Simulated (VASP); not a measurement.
## What goes wrong when the modes of ZrSe2 are computed with a bad input

Aim: see how common mistakes in a phonon run show up, on ZrSe2. The starting structure is a computed structure from the Materials Project.

Main program and level: VASP 6.6.1; Kohn-Sham DFT with plane waves and PAW; LDA.

## 1. Starting point

It takes space group P-3m1 (No. 164, trigonal). Conventional cell: a = 3.811 Å, b = 3.811 Å, c = 6.400 Å, α = 90.00°, β = 90.00°, γ = 120.00°. Nearest to Zr lie 6 Se at 2.70 Å. Nearest to Se lie 3 Zr at 2.70 Å. Farther neighbours and most contacts between anions are not listed.

## 2. Reference modes

The cell comes from a relaxation at this level, not shown (70.44 Å³).

INCAR

```
SYSTEM = ZrSe2
PREC = Accurate
ENCUT = 450
EDIFF = 1E-08
NELM = 100
ISMEAR = 0
SIGMA = 0.03
LREAL = .FALSE.
ALGO = Normal
GGA = CA
NBANDS = 18
LASPH = .TRUE.
LORBIT = 11
LWAVE = .FALSE.
LCHARG = .FALSE.
KPAR = 4
IBRION = 8
LEPSILON = .TRUE.
LPEAD = .TRUE.
ISIF = 2
```

POSCAR

```
ZrSe2
1.0
    3.6975232971      0.0000000000      0.0000000000
   -1.8487616485      3.2021491063      0.0000000000
    0.0000000000      0.0000000000      5.9491013554
Zr Se
1 2
Direct
    0.0000000000      0.0000000000      0.0000000000
    0.3333333333      0.6666666667      0.2664496670
    0.6666666667      0.3333333333      0.7335503330
```

KPOINTS

```
Automatic mesh
0
Gamma
10 10 6
0 0 0
```

The projector-augmented-wave data sets are Zr_sv and Se (LDA family, release 64).

Started as:

```bash
$ mpirun -np 4 vasp_std
```

The log of the run:

```text
[banner, memory and clock lines left out]
running    4 mpi-ranks, on    1 nodes
 distrk:  each k-point on    1 cores,    4 groups
 distr:  one band on    1 cores,    1 groups

 POSCAR found type information on POSCAR ZrSe
 POSCAR found :  2 types and       3 ions
 LDA part: xc-table for (Slater(with rela. corr.)+CA(PZ))
 , standard interpolation
 POSCAR, INCAR and KPOINTS ok, starting setup
 FFT: planning ... GRIDC
 FFT: planning ... GRID_SOFT
 FFT: planning ... GRID
 WAVECAR not read
 entering main loop
       N       E                     dE             d eps       ncg     rms          rms(c)
DAV:   1     0.153528676076E+03    0.15353E+03   -0.10949E+04  2592   0.110E+03
DAV:   2    -0.143846495391E+02   -0.16791E+03   -0.16509E+03  3416   0.270E+02
DAV:   3    -0.229144966828E+02   -0.85298E+01   -0.84915E+01  4086   0.555E+01
DAV:   4    -0.231272691989E+02   -0.21277E+00   -0.21251E+00  3674   0.747E+00
DAV:   5    -0.231318672904E+02   -0.45981E-02   -0.45972E-02  3764   0.901E-01    0.144E+01
DAV:   6    -0.217572142476E+02    0.13747E+01   -0.52624E+00  3034   0.123E+01    0.596E+00
DAV:   7    -0.216700362964E+02    0.87178E-01   -0.47830E-01  2908   0.380E+00    0.292E+00
DAV:   8    -0.216576584923E+02    0.12378E-01   -0.98616E-02  3476   0.174E+00    0.481E-01
DAV:   9    -0.216566050974E+02    0.10534E-02   -0.11419E-02  3000   0.790E-01    0.234E-01
DAV:  10    -0.216566268909E+02   -0.21793E-04   -0.13643E-03  3700   0.235E-01    0.102E-01
DAV:  11    -0.216565833393E+02    0.43552E-04   -0.15845E-04  2996   0.681E-02    0.247E-02
DAV:  12    -0.216565837400E+02   -0.40075E-06   -0.98490E-06  4044   0.220E-02    0.546E-03
DAV:  13    -0.216565835592E+02    0.18087E-06   -0.10617E-06  3088   0.658E-03    0.272E-03
DAV:  14    -0.216565835833E+02   -0.24147E-07   -0.13139E-07  3462   0.229E-03    0.783E-04
DAV:  15    -0.216565835775E+02    0.57664E-08   -0.25326E-08  2278   0.105E-03
   1 F= -.21656584E+02 E0= -.21656484E+02  d E =-.199015E-03
 Linear response reoptimize wavefunctions to high precision
DAV:   1    -0.216565835780E+02   -0.44088E-09   -0.23019E-09  2074   0.299E-04
DAV:   2    -0.216565835780E+02   -0.68439E-10   -0.33408E-10  1654   0.114E-04
 Linear response to external field (no local field effect), progress :
  Direction:   1
       N       E                     dE             d eps       ncg     rms          rms(c)
 change of polarisation eV/A/(eV/A) component  1 :     0.000     0.000     0.000
 dielectric tensor                  component  1 :     1.000     0.000     0.000
 Linear response to external field (no local field effect), progress :
  Direction:   2
       N       E                     dE             d eps       ncg     rms          rms(c)
 change of polarisation eV/A/(eV/A) component  2 :     0.000     0.000     0.000
 dielectric tensor                  component  2 :     0.000     1.000     0.000
 Linear response to external field (no local field effect), progress :
  Direction:   3
       N       E                     dE             d eps       ncg     rms          rms(c)
 change of polarisation eV/A/(eV/A) component  3 :     0.000     0.000     0.000
 dielectric tensor                  component  3 :     0.000     0.000     1.000
 Linear response to external field, progress :
  Direction:   1
       N       E                     dE             d eps       ncg     rms          rms(c)
 change of polarisation eV/A/(eV/A) component  1 :     0.000     0.000     0.000
 dielectric tensor                  component  1 :     1.000     0.000     0.000
 Linear response to external field, progress :
  Direction:   2
       N       E                     dE             d eps       ncg     rms          rms(c)
 change of polarisation eV/A/(eV/A) component  2 :     0.000     0.000     0.000
 dielectric tensor                  component  2 :     0.000     1.000     0.000
 Linear response to external field, progress :
  Direction:   3
       N       E                     dE             d eps       ncg     rms          rms(c)
 change of polarisation eV/A/(eV/A) component  3 :     0.000     0.000     0.000
 dielectric tensor                  component  3 :     0.000     0.000     1.000
 Linear response DOF=           4
 Linear response progress:
  Degree of freedom:   1/  4
       N       E                     dE             d eps       ncg     rms          rms(c)
RMM:   1    -0.708552913748E+00   -0.70855E+00    0.31291E+00  6834   0.148E+01
RMM:   2    -0.655962972932E+00    0.52590E-01   -0.21374E-01  9836   0.285E+00    0.208E-01
RMM:   3    -0.658335306983E+00   -0.23723E-02   -0.37613E-02 11598   0.847E-01    0.807E-02
RMM:   4    -0.660704802996E+00   -0.23695E-02   -0.74287E-03 14519   0.287E-01    0.516E-02
RMM:   5    -0.661044474750E+00   -0.33967E-03   -0.51095E-04 14585   0.909E-02    0.167E-02
RMM:   6    -0.661011738420E+00    0.32736E-04   -0.90017E-05 15359   0.403E-02    0.183E-03
RMM:   7    -0.660986877622E+00    0.24861E-04   -0.26673E-05 15467   0.202E-02    0.146E-03
RMM:   8    -0.660994395805E+00   -0.75182E-05   -0.16904E-05 15812   0.119E-02    0.658E-04
RMM:   9    -0.661001705734E+00   -0.73099E-05   -0.86940E-06 16001   0.782E-03    0.130E-04
RMM:  10    -0.661003337296E+00   -0.16316E-05   -0.66744E-06 16396   0.546E-03    0.874E-05
RMM:  11    -0.661002573981E+00    0.76331E-06   -0.49704E-06 16403   0.417E-03    0.169E-04
[...]
RMM:  13    -0.661004577023E+00   -0.84080E-06   -0.40737E-06 16236   0.269E-03    0.196E-04
RMM:  14    -0.661005873979E+00   -0.12970E-05   -0.27212E-06 15959   0.226E-03    0.190E-04
 first order change of Fermi-energy   0.27180E-03
 force on displaced ion       1 direction 1 :  -2.886   0.000   0.000
 Born effective charge ion    1 direction 1 :  11.666   0.000   0.000
 Linear response progress:
  Degree of freedom:   2/  4
       N       E                     dE             d eps       ncg     rms          rms(c)
RMM:   1    -0.783433746317E+00   -0.78343E+00    0.34758E+00  2902   0.153E+01
RMM:   2    -0.732088240224E+00    0.51346E-01   -0.20166E-01  4145   0.269E+00    0.221E-01
RMM:   3    -0.734567089573E+00   -0.24788E-02   -0.42658E-02  5017   0.799E-01    0.890E-02
RMM:   4    -0.737623394849E+00   -0.30563E-02   -0.10376E-02  6162   0.271E-01    0.689E-02
RMM:   5    -0.737874041343E+00   -0.25065E-03   -0.19039E-04  6094   0.619E-02    0.361E-02
RMM:   6    -0.737915735258E+00   -0.41694E-04   -0.44545E-05  6018   0.326E-02    0.495E-03
RMM:   7    -0.737874507341E+00    0.41228E-04   -0.16533E-05  6421   0.168E-02    0.149E-03
RMM:   8    -0.737885256234E+00   -0.10749E-04   -0.97839E-06  6408   0.860E-03    0.996E-04
RMM:   9    -0.737889626092E+00   -0.43699E-05   -0.86756E-06  6484   0.492E-03    0.242E-04
RMM:  10    -0.737888475988E+00    0.11501E-05   -0.10843E-05  6873   0.312E-03    0.197E-04
RMM:  11    -0.737887860830E+00    0.61516E-06   -0.10686E-05  6877   0.224E-03    0.104E-04
RMM:  12    -0.737887587323E+00    0.27351E-06   -0.99386E-06  6794   0.173E-03    0.488E-05
RMM:  13    -0.737887696498E+00   -0.10917E-06   -0.65569E-06  6847   0.135E-03    0.182E-05
RMM:  14    -0.737887817457E+00   -0.12096E-06   -0.54488E-06  7014   0.110E-03    0.175E-05
[...]
RMM:  25    -0.737888674339E+00   -0.10090E-06   -0.26059E-07  6586   0.322E-04    0.285E-06
RMM:  26    -0.737888673606E+00    0.73297E-09   -0.25595E-07  6497   0.298E-04    0.192E-06
RMM:  27    -0.737888640456E+00    0.33150E-07   -0.15833E-07  6383   0.280E-04    0.298E-06
RMM:  28    -0.737888602372E+00    0.38084E-07   -0.23215E-07  6519   0.264E-04    0.503E-06
RMM:  29    -0.737888613446E+00   -0.11074E-07   -0.77160E-08  6270   0.250E-04    0.333E-06
RMM:  30    -0.737888626702E+00   -0.13256E-07   -0.16659E-07  6365   0.238E-04    0.248E-06
RMM:  31    -0.737888625689E+00    0.10137E-08   -0.10669E-07  5785   0.227E-04    0.310E-06
RMM:  32    -0.737888625831E+00   -0.14206E-09   -0.55805E-08  5613   0.218E-04    0.382E-06
 first order change of Fermi-energy  -0.18450E-04
 force on displaced ion       1 direction 3 :  -0.000  -0.000 -13.549
 Born effective charge ion    1 direction 3 :   0.000   0.000  11.666
 Linear response progress:
  Degree of freedom:   3/  4
       N       E                     dE             d eps       ncg     rms          rms(c)
RMM:   1    -0.873616620663E-01   -0.87362E-01   -0.24331E-02 28056   0.132E+00
RMM:   2    -0.804226609456E-01    0.69390E-02   -0.58237E-03 21220   0.375E-01    0.980E-02
RMM:   3    -0.807601477082E-01   -0.33749E-03   -0.99731E-04 23624   0.127E-01    0.549E-02
RMM:   4    -0.811706532152E-01   -0.41051E-03   -0.27270E-04 22864   0.752E-02    0.106E-02
RMM:   5    -0.811596096770E-01    0.11044E-04   -0.78581E-05 25293   0.303E-02    0.533E-03
RMM:   6    -0.811764295486E-01   -0.16820E-04   -0.15542E-05 27471   0.128E-02    0.263E-03
RMM:   7    -0.811820914348E-01   -0.56619E-05    0.69319E-08 27569   0.565E-03    0.161E-03
RMM:   8    -0.811850418249E-01   -0.29504E-05   -0.72896E-06 27855   0.295E-03    0.431E-04
RMM:   9    -0.811861548264E-01   -0.11130E-05    0.51037E-06 28755   0.146E-03    0.237E-04
RMM:  10    -0.811864661456E-01   -0.31132E-06   -0.15389E-06 28897   0.778E-04    0.611E-05
RMM:  11    -0.811865403201E-01   -0.74174E-07    0.14627E-06 29292   0.436E-04    0.640E-05
RMM:  12    -0.811865846698E-01   -0.44350E-07   -0.61303E-07 27908   0.280E-04    0.286E-05
RMM:  13    -0.811865265964E-01    0.58073E-07    0.28462E-07 28670   0.198E-04    0.177E-05
RMM:  14    -0.811865619500E-01   -0.35354E-07   -0.25335E-07 28494   0.153E-04    0.614E-06
RMM:  15    -0.811865791464E-01   -0.17196E-07    0.73510E-08 29250   0.127E-04    0.344E-06
RMM:  16    -0.811865892206E-01   -0.10074E-07   -0.83450E-08 28365   0.113E-04    0.184E-06
RMM:  17    -0.811865950682E-01   -0.58476E-08    0.13198E-08 28055   0.107E-04    0.375E-07
 first order change of Fermi-energy  -0.42704E-04
 force on displaced ion       2 direction 1 :  -3.816   0.000   0.000
 Born effective charge ion    2 direction 1 :   7.131   0.000   0.000
 Linear response progress:
  Degree of freedom:   4/  4
       N       E                     dE             d eps       ncg     rms          rms(c)
RMM:   1    -0.108315870399E+00   -0.10832E+00   -0.16608E-02  6502   0.133E+00
RMM:   2    -0.998491864964E-01    0.84667E-02   -0.52494E-03  5018   0.367E-01    0.174E-01
RMM:   3    -0.100018405092E+00   -0.16922E-03   -0.79880E-04  5341   0.121E-01    0.116E-01
RMM:   4    -0.100175307070E+00   -0.15690E-03   -0.23690E-04  5639   0.601E-02    0.456E-02
RMM:   5    -0.100267733769E+00   -0.92427E-04   -0.63399E-05  5807   0.327E-02    0.100E-02
RMM:   6    -0.100262214603E+00    0.55192E-05   -0.21572E-05  6159   0.148E-02    0.409E-03
RMM:   7    -0.100257172031E+00    0.50426E-05   -0.96592E-06  6093   0.766E-03    0.110E-03
RMM:   8    -0.100256406643E+00    0.76539E-06   -0.18855E-06  6334   0.347E-03    0.612E-04
RMM:   9    -0.100257752996E+00   -0.13464E-05    0.71223E-08  6219   0.194E-03    0.141E-04
RMM:  10    -0.100257949945E+00   -0.19695E-06    0.28253E-06  6614   0.963E-04    0.554E-05
RMM:  11    -0.100257994759E+00   -0.44814E-07   -0.26808E-07  6474   0.523E-04    0.352E-05
RMM:  12    -0.100258030899E+00   -0.36140E-07    0.51152E-07  6430   0.330E-04    0.184E-05
RMM:  13    -0.100258016626E+00    0.14273E-07   -0.32427E-07  6447   0.223E-04    0.133E-05
RMM:  14    -0.100258037741E+00   -0.21115E-07    0.21452E-08  6464   0.168E-04    0.563E-06
RMM:  15    -0.100258054529E+00   -0.16788E-07   -0.13491E-07  6443   0.143E-04    0.367E-06
RMM:  16    -0.100258047584E+00    0.69444E-08   -0.74466E-08  6421   0.128E-04    0.263E-06
 first order change of Fermi-energy   0.27879E+00
 force on displaced ion       2 direction 3 :  -0.000   0.000  -8.921
 Born effective charge ion    2 direction 3 :   0.000   0.000   7.131
 Born effective charges drift removed
 Linear response finished
```

Wall time 7.6 min (4 MPI ranks of AMD EPYC 7R43, shared host); peak memory 3.2 GiB; 30 min of CPU time.

Lines that name or quote the potential files are left out of all logs, and their timing lines are given in words.

[end of part 1 of 3]

[Lines on the potential files, build, host, timing and source positions are cut from VASP's logs without a mark.]

[Logs are printed without paths, hosts, clocks, repeated set-up lines and the standing remarks that a program may print on its own settings, such as how far it seeks lower states.]

[Hosts, paths, dates, database ids (printed as entryN), source tags and the programs' standing remarks are cut or masked in the printed files.]
